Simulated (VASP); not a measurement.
Set up this calculation in VASP 6.6.1, as the native input.

* Task: single point
* Functional: r2SCAN
* Dispersion: D4
* Potentials or basis: VASP PAW PBE potentials, release 54 (Ti_sv, Mg)
* Cutoff: 520 eV
* k mesh: 5 × 6 × 5
* Occupations: methfessel-paxton, width 0.2 eV
* Spin: no spin polarisation
* Further INCAR settings: ALGO = Normal; EDIFF = 1e-06

The structure of MgTi lies in POSCAR:

```
MgTi
1.0
    5.2784160000     -0.0980730000     -0.0649180000
   -0.0916150000      4.9414670000     -0.0830770000
   -0.0749310000     -0.1026490000      5.9794730000
Ti Mg
4 4
Cartesian
    4.7349034284      3.5779063292      2.1163915031
    2.1143234248      3.6524615759      0.6623415563
    2.9975465752      1.0882834241      5.1691364437
    0.3769665716      1.1628386708      3.7150864969
    4.7021135638      3.5264422070      5.1091016241
    2.0816095403      3.6011015398      3.6489884917
    3.0302604597      1.1396434602      2.1824895083
    0.4097564362      1.2143027930      0.7223763759
```

The cell comes from a database or a generator and needn't be the stable form of this composition.

The cell isn't the ideal one: cell strained at random at fixed volume.

One way to write it, as run:

INCAR

```
  PREC = Accurate
  ENCUT = 520
  EDIFF = 1E-6
  ISMEAR = 1
  SIGMA = 0.2
  LREAL = False
  LASPH = True
  NELM = 80
  ALGO = Normal
  ISIF = 2
  LWAVE = False
  LCHARG = True
  METAGGA = R2SCAN
  LMIXTAU = True
  IVDW = 13
  VDW_S6 = 1.0
  VDW_S8 = 0.6018749
  VDW_A1 = 0.51559235
  VDW_A2 = 5.77342911
  LELF = True
  LVHAR = True
```

KPOINTS

```
regular mesh
0
Gamma
  5 6 5
```

Potentials or basis: VASP PAW PBE potentials, release 54 (Ti_sv, Mg).

The run is started by

```sh
$ cat potpaw_PBE.54/Ti_sv/POTCAR potpaw_PBE.54/Mg/POTCAR > POTCAR
$ mpirun -np 1 vasp_std > vasp.out
```

Results of the run:

```
Pressure                   : -1.5 GPa
Largest force              : 0.679 eV/Å
Band gap on the k mesh     : none (metal or under the smearing width)
Dispersion energy per atom : -0.044 eV
```

Caveat: the PAW data sets were made with another functional, which shifts forces and pressure a little; pairwise dispersion overbinds metals, which lowers pressure and volume.

Wall time 13 min on 1 thread of Intel(R) Xeon(R) 6975P-C (Granite Rapids), on a shared host, peak memory 0.5 GiB.
